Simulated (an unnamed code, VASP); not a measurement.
**BiTeBr in two plane-wave programs**

One calculation is typed for both programs; each brings its own data sets and cutoff. How far apart do they land? The cell is taken from a series of VASP runs on this material, whose earlier steps may have relaxed, scaled or displaced it; both programs get it as it stands.

Main program and level: unnamed code; plane waves, with VASP 6.6.1 beside it; zone-centre phonons at PBEsol with D3(BJ).

### Step 1. The starting structure

The structure is trigonal, space group P3m1 (No. 156). The conventional cell has a = 4.202 Å, b = 4.202 Å, c = 6.247 Å, α = 90.00°, β = 90.00°, γ = 120.00°. Nearest to Bi lie 3 Te at 2.99 Å and 3 Br at 3.07 Å. Nearest to Te lie 3 Bi at 2.99 Å. Br has 3 Bi at 3.07 Å nearest. Farther neighbours and most contacts between anions are not listed.

Structure file:

```xyz
3
Lattice="4.2015 0.0000 0.0000 -2.1008 3.6386 0.0000 0.0000 0.0000 6.2468" Properties=species:S:1:pos:R:3 pbc="T T T"
Bi    0.0000    0.0000    0.0434
Te    0.0000    2.4257    1.7936
Br    2.1008    1.2129    4.4099
```

### Step 2. VASP: zone-centre phonons, PBEsol with D3(BJ)

Second derivatives magnify differences that forces hide, and they need a tight electronic threshold.

Lines of VASP's logs that name or quote its potential files are left out.

Input file INCAR:

```
SYSTEM = BiTeBr
PREC = Accurate
ENCUT = 450
EDIFF = 1E-08
NELM = 100
ISMEAR = 0
SIGMA = 0.03
LREAL = .FALSE.
ALGO = Normal
GGA = PS
IVDW = 12
NBANDS = 20
LORBIT = 11
LWAVE = .FALSE.
LCHARG = .FALSE.
KPAR = 2
IBRION = 6
NFREE = 2
POTIM = 0.015
NSW = 1
ISIF = 2
```

Input file POSCAR:

```
BiTeBr
1.0
    4.2015126967      0.0000000000      0.0000000000
   -2.1007563484      3.6386167297      0.0000000000
    0.0000000000      0.0000000000      6.2467915766
Bi Te Br
1 1 1
Direct
    0.0000000000      0.0000000000      0.0069424943
    0.3333333333      0.6666666667      0.2871186915
    0.6666666667      0.3333333333      0.7059388142
```

Input file KPOINTS:

```
Automatic mesh
0
Gamma
6 6 4
0 0 0
```

PAW data sets: Bi_d, Te and Br (PBE family, release 64).

Launch:

```
$ mpirun -np 2 vasp_std
```

Numbers of over 12 decimals in the logs are rounded to 6 here.

Log:

```text
[banner, memory and clock lines left out]
running    2 mpi-ranks, on    1 nodes
 distrk:  each k-point on    1 cores,    2 groups
 distr:  one band on    1 cores,    1 groups

 POSCAR found type information on POSCAR BiTeBr
 POSCAR found :  3 types and       3 ions
|                                                                             |
|               ----> ADVICE to this user running VASP <----                  |
|                                                                             |
|     You enforced a specific xc type in the INCAR file but a different       |
|     [... a line on the potential file left out ...]
|     I HOPE YOU KNOW WHAT YOU ARE DOING!                                     |
|                                                                             |

 LDA part: xc-table for (Slater+PW92), standard interpolation
 POSCAR, INCAR and KPOINTS ok, starting setup
 FFT: planning ... GRIDC
 FFT: planning ... GRID_SOFT
 FFT: planning ... GRID
 WAVECAR not read
 entering main loop
       N       E                     dE             d eps       ncg     rms          rms(c)
DAV:   1     0.220308396810E+03    0.22031E+03   -0.12032E+04   960   0.120E+03
DAV:   2     0.856072056658E+01   -0.21175E+03   -0.20404E+03  1092   0.313E+02
DAV:   3    -0.107399517347E+02   -0.19301E+02   -0.19087E+02  1212   0.105E+02
DAV:   4    -0.112571731070E+02   -0.51722E+00   -0.51663E+00  1096   0.198E+01
DAV:   5    -0.112780474801E+02   -0.20874E-01   -0.20874E-01  1396   0.386E+00    0.649E+00
DAV:   6    -0.110489223838E+02    0.22913E+00   -0.72198E-01  1144   0.500E+00    0.435E+00
DAV:   7    -0.110472221124E+02    0.17003E-02   -0.18651E-01  1136   0.203E+00    0.128E+00
DAV:   8    -0.110458627495E+02    0.13594E-02   -0.14720E-02  1100   0.847E-01    0.448E-01
DAV:   9    -0.110461766588E+02   -0.31391E-03   -0.28859E-03  1108   0.343E-01    0.894E-02
DAV:  10    -0.110461668429E+02    0.98159E-05   -0.18305E-04  1272   0.804E-02    0.440E-02
DAV:  11    -0.110461860819E+02   -0.19239E-04   -0.56938E-05  1100   0.384E-02    0.179E-02
DAV:  12    -0.110461855183E+02    0.56364E-06   -0.48865E-06  1204   0.141E-02    0.714E-03
DAV:  13    -0.110461855343E+02   -0.15999E-07   -0.10181E-06  1120   0.618E-03    0.217E-03
DAV:  14    -0.110461855112E+02    0.23063E-07   -0.14132E-07  1088   0.267E-03    0.632E-04
DAV:  15    -0.110461854914E+02    0.19798E-07   -0.14518E-08   840   0.702E-04    0.494E-04
DAV:  16    -0.110461854985E+02   -0.71150E-08   -0.27588E-09   656   0.437E-04
   1 F= -.12141245E+02 E0= -.12141245E+02  d E =-.691813E-11
[... from here on, the cycles between the ionic steps are left out ...]
   2 F= -.12140831E+02 E0= -.12140831E+02  d E =-.255209E-11
   3 F= -.12140831E+02 E0= -.12140831E+02  d E =-.254619E-11
   5 F= -.12140142E+02 E0= -.12140142E+02  d E =-.422686E-12
   6 F= -.12140717E+02 E0= -.12140717E+02  d E =-.349961E-12
   7 F= -.12140717E+02 E0= -.12140717E+02  d E =-.349665E-12
   8 F= -.12140320E+02 E0= -.12140320E+02  d E =-.166215E-11
   9 F= -.12140371E+02 E0= -.12140371E+02  d E =-.374486E-12
  10 F= -.12141042E+02 E0= -.12141042E+02  d E =-.113962E-11
  11 F= -.12141042E+02 E0= -.12141042E+02  d E =-.113820E-11
  12 F= -.12140894E+02 E0= -.12140894E+02  d E =-.207116E-11
 Finite differences progress:
  Degree of freedom:   6/  6
  Displacement:        1/  2
  Total:              11/ 12
 bond charge predicted
       N       E                     dE             d eps       ncg     rms          rms(c)
DAV:   1    -0.110420760521E+02    0.38550E-02   -0.12409E+00  1128   0.430E+00    0.367E-01
DAV:   2    -0.110458187960E+02   -0.37427E-02   -0.42096E-02  1068   0.102E+00    0.112E-01
DAV:   3    -0.110457697254E+02    0.49071E-04   -0.72569E-04  1108   0.164E-01    0.105E-01
DAV:   4    -0.110457357092E+02    0.34016E-04   -0.83944E-05  1104   0.471E-02    0.636E-02
DAV:   5    -0.110457256996E+02    0.10010E-04   -0.43376E-05  1168   0.318E-02    0.693E-03
DAV:   6    -0.110457263463E+02   -0.64672E-06   -0.81483E-06  1068   0.144E-02    0.788E-03
DAV:   7    -0.110457263388E+02    0.75138E-08   -0.22052E-07  1136   0.269E-03    0.603E-03
DAV:   8    -0.110457262892E+02    0.49591E-07   -0.28276E-07  1132   0.306E-03    0.184E-03
DAV:   9    -0.110457262976E+02   -0.83187E-08   -0.75820E-08  1092   0.134E-03
  13 F= -.12140879E+02 E0= -.12140879E+02  d E =-.294457E-12
 Finite differences progress:
  Degree of freedom:   6/  6
  Displacement:        2/  2
  Total:              12/ 12
```

OUTCAR, selected parts (step 2):

```text
ion  position               nearest neighbor table
   1  0.000  0.000  0.007-   2 2.99   2 2.99   2 2.99   3 3.07   3 3.07   3 3.07
   2  0.333  0.667  0.287-   1 2.99   1 2.99   1 2.99
   3  0.667  0.333  0.706-   1 3.07   1 3.07   1 3.07

  LATTYP: Found a hexagonal cell.
 ALAT       =     4.2015126967
 C/A-ratio  =     1.4867958346

 Subroutine GETGRP returns: Found  6 space group operations
 (whereof  6 operations were pure point group operations)

The static configuration has the point symmetry C_3v.

 Found     24 irreducible k-points:

   k-points           NKPTS =     24   k-points in BZ     NKDIM =     24   number of bands    NBANDS=     20

   dimension x,y,z NGX =    30 NGY =   30 NGZ =   48
   dimension x,y,z NGXF=    60 NGYF=   60 NGZF=   96

   ENCUT  =  450.0 eV  33.07 Ry    5.75 a.u.   7.27  7.27 10.80*2*pi/ulx,y,z

   NELECT =      28.0000    total number of electrons

 k-points in reciprocal lattice and weights: Automatic mesh
   0.00000000  0.00000000  0.00000000       0.007
   0.16666667 -0.00000000  0.00000000       0.042
   0.33333333 -0.00000000  0.00000000       0.042
   0.50000000 -0.00000000  0.00000000       0.021
   0.16666667  0.16666667  0.00000000       0.042
   0.33333333  0.16666667  0.00000000       0.083
   0.33333333  0.33333333  0.00000000       0.014
   0.00000000  0.00000000  0.25000000       0.014
   0.16666667 -0.00000000  0.25000000       0.042
[...]
0.33333333  0.16666667  0.50000000       0.083
   0.33333333  0.33333333  0.50000000       0.014

 Edisp (eV)   -1.09496

 average (electrostatic) potential at core
       1-106.0055       2 -89.1064       3 -60.7546

 E-fermi :   4.8753

 k-point     1 :       0.0000    0.0000    0.0000
  band No.  band energies     occupation
    ...
     10       2.4276      2.00000
     11       2.4276      2.00000
     12       3.5330      2.00000
     13       3.7595      2.00000
     14       3.7595      2.00000
     15       6.3115      0.00000
     16       6.9693      0.00000
     17       6.9693      0.00000
     18      10.9616      0.00000
     19      11.5121      0.00000
    ...

 k-point     2 :       0.1667   -0.0000    0.0000
  band No.  band energies     occupation
    ...
     10       1.8361      2.00000
     11       2.0893      2.00000
     12       3.7192      2.00000
     13       3.7313      2.00000
     14       4.1547      2.00000
     15       6.2844      0.00000
     16       7.0895      0.00000
     17       7.1288      0.00000
     18      10.1761      0.00000
     19      11.1835      0.00000
    ...

 k-point     3 :       0.3333   -0.0000    0.0000
  band No.  band energies     occupation
    ...
     10       0.9621      2.00000
     11       1.5713      2.00000
     12       2.6038      2.00000
     13       3.6066      2.00000
     14       4.1442      2.00000
     15       6.2406      0.00000
     16       7.2038      0.00000
     17       8.1074      0.00000
     18       9.0625      0.00000
     19      12.0179      0.00000
    ...

 Edisp (eV)   -1.09515

  Total      -0.05708    -0.05708    -0.08019     0.00000     0.00000     0.00000
  in kB      -0.95767    -0.95767    -1.34536     0.00000     0.00000     0.00000
  external pressure =       -1.09 kB  Pullay stress =        0.00 kB

  energy-cutoff  :      450.00
  volume of cell :       95.50
      direct lattice vectors                 reciprocal lattice vectors
     4.201512697  0.000000000  0.000000000     0.238009515  0.137414858  0.000000000
    -2.100756348  3.638616730  0.000000000     0.000000000  0.274829715  0.000000000
     0.000000000  0.000000000  6.246791577     0.000000000  0.000000000  0.160082178

 POSITION                                       TOTAL-FORCE (eV/Angst)
 -----------------------------------------------------------------------------------
      0.00000      0.00000      0.04337        -0.000000      0.000000     -0.034742
     -0.00000      2.42574      1.79357         0.000000      0.000000     -0.012999
      2.10076      1.21287      4.39485        -0.000000      0.000000      0.047741
 -----------------------------------------------------------------------------------
    total drift:                                0.000000     -0.000000     -0.000182

  FREE ENERGIE OF THE ION-ELECTRON SYSTEM (eV)
  ---------------------------------------------------
  free  energy   TOTEN  =       -12.1408785469 eV

  energy  without entropy=      -12.1408785469  energy(sigma->0) =      -12.14087855

 Eigenvectors and eigenvalues of the dynamical matrix
 ----------------------------------------------------

   1 f  =    4.947918 THz    31.088687 2PiTHz  165.044788 cm-1    20.462937 meV
             X         Y         Z           dx          dy          dz
      0.000000  0.000000  0.043368    -0.000000   -0.000000   -0.653334
     -0.000000  2.425744  1.793571     0.000000    0.000000    0.749099
      2.100756  1.212872  4.409853    -0.000000   -0.000000    0.109573

   2 f  =    3.601034 THz    22.625967 2PiTHz  120.117581 cm-1    14.892675 meV
             X         Y         Z           dx          dy          dz
      0.000000  0.000000  0.043368    -0.207879    0.398846    0.000000
     -0.000000  2.425744  1.793571     0.384763   -0.738226    0.000000
      2.100756  1.212872  4.409853    -0.149543    0.286921   -0.000000

   3 f  =    3.601034 THz    22.625967 2PiTHz  120.117581 cm-1    14.892675 meV
             X         Y         Z           dx          dy          dz
      0.000000  0.000000  0.043368     0.398846    0.207879   -0.000000
     -0.000000  2.425744  1.793571    -0.738226   -0.384763   -0.000000
      2.100756  1.212872  4.409853     0.286921    0.149543    0.000000

   4 f  =    3.447055 THz    21.658482 2PiTHz  114.981362 cm-1    14.255866 meV
             X         Y         Z           dx          dy          dz
      0.000000  0.000000  0.043368     0.000000   -0.000000    0.267548
     -0.000000  2.425744  1.793571    -0.000000    0.000000    0.363850
      2.100756  1.212872  4.409853    -0.000000    0.000000   -0.892206

   5 f  =    2.422654 THz    15.221983 2PiTHz   80.811033 cm-1    10.019287 meV
             X         Y         Z           dx          dy          dz
      0.000000  0.000000  0.043368    -0.250104    0.479844   -0.000000
     -0.000000  2.425744  1.793571     0.015819   -0.030350   -0.000000
      2.100756  1.212872  4.409853     0.388368   -0.745115   -0.000000

   6 f  =    2.422654 THz    15.221983 2PiTHz   80.811033 cm-1    10.019287 meV
             X         Y         Z           dx          dy          dz
      0.000000  0.000000  0.043368     0.479844    0.250104    0.000000
     -0.000000  2.425744  1.793571    -0.030350   -0.015819    0.000000
      2.100756  1.212872  4.409853    -0.745115   -0.388368    0.000000

   7 f/i=    0.000919 THz     0.005777 2PiTHz    0.030667 cm-1     0.003802 meV
             X         Y         Z           dx          dy          dz
      0.000000  0.000000  0.043368    -0.000000    0.000000    0.708218
     -0.000000  2.425744  1.793571    -0.000000    0.000000    0.553592
      2.100756  1.212872  4.409853    -0.000000    0.000000    0.438135

   8 f/i=    0.009082 THz     0.057062 2PiTHz    0.302934 cm-1     0.037559 meV
             X         Y         Z           dx          dy          dz
      0.000000  0.000000  0.043368     0.614853   -0.356177    0.000000
     -0.000000  2.425744  1.793571     0.478509   -0.277195    0.000000
      2.100756  1.212872  4.409853     0.376466   -0.218082    0.000000

   9 f/i=    0.009082 THz     0.057062 2PiTHz    0.302934 cm-1     0.037559 meV
             X         Y         Z           dx          dy          dz
      0.000000  0.000000  0.043368    -0.356177   -0.614853    0.000000
     -0.000000  2.425744  1.793571    -0.277195   -0.478509    0.000000
      2.100756  1.212872  4.409853    -0.218082   -0.376466    0.000000

 ELASTIC MODULI CONTR FROM IONIC RELAXATION (kBar)
 Direction    XX          YY          ZZ          XY          YZ          ZX
 --------------------------------------------------------------------------------
 XX        -232.9072    -62.9492   -224.8325      0.0000    162.5763     -0.0000
 YY         -62.9492   -232.9072   -224.8325      0.0000   -162.5763      0.0000
 ZZ        -224.8325   -224.8325   -342.8213      0.0000     -0.0000      0.0000
 XY           0.0000      0.0000      0.0000    -84.9790      0.0000    162.5763
 YZ         162.5763   -162.5763     -0.0000      0.0000   -315.4465      0.0000
 ZX          -0.0000      0.0000      0.0000    162.5763      0.0000   -315.4464
 --------------------------------------------------------------------------------

 total charge
# of ion       s       p       d       tot
------------------------------------------
    1        1.610   1.110   9.956  12.675
    2        1.410   1.917   0.028   3.355
    3        1.617   3.184   0.016   4.817
--------------------------------------------------
tot          4.637   6.211  10.000  20.848

[... 3 further parts left out ...]
```

(Part 1 of 2 ends here.)

[Lines on the potential files, build, host, timing and source positions are cut from VASP's logs without a mark.]

[Logs are printed without paths, hosts, clocks, repeated set-up lines and the standing remarks that a program may print on its own settings, such as how far it seeks lower states.]

[Hosts, paths, dates, database ids (printed as entryN), source tags and the programs' standing remarks are cut or masked in the printed files.]
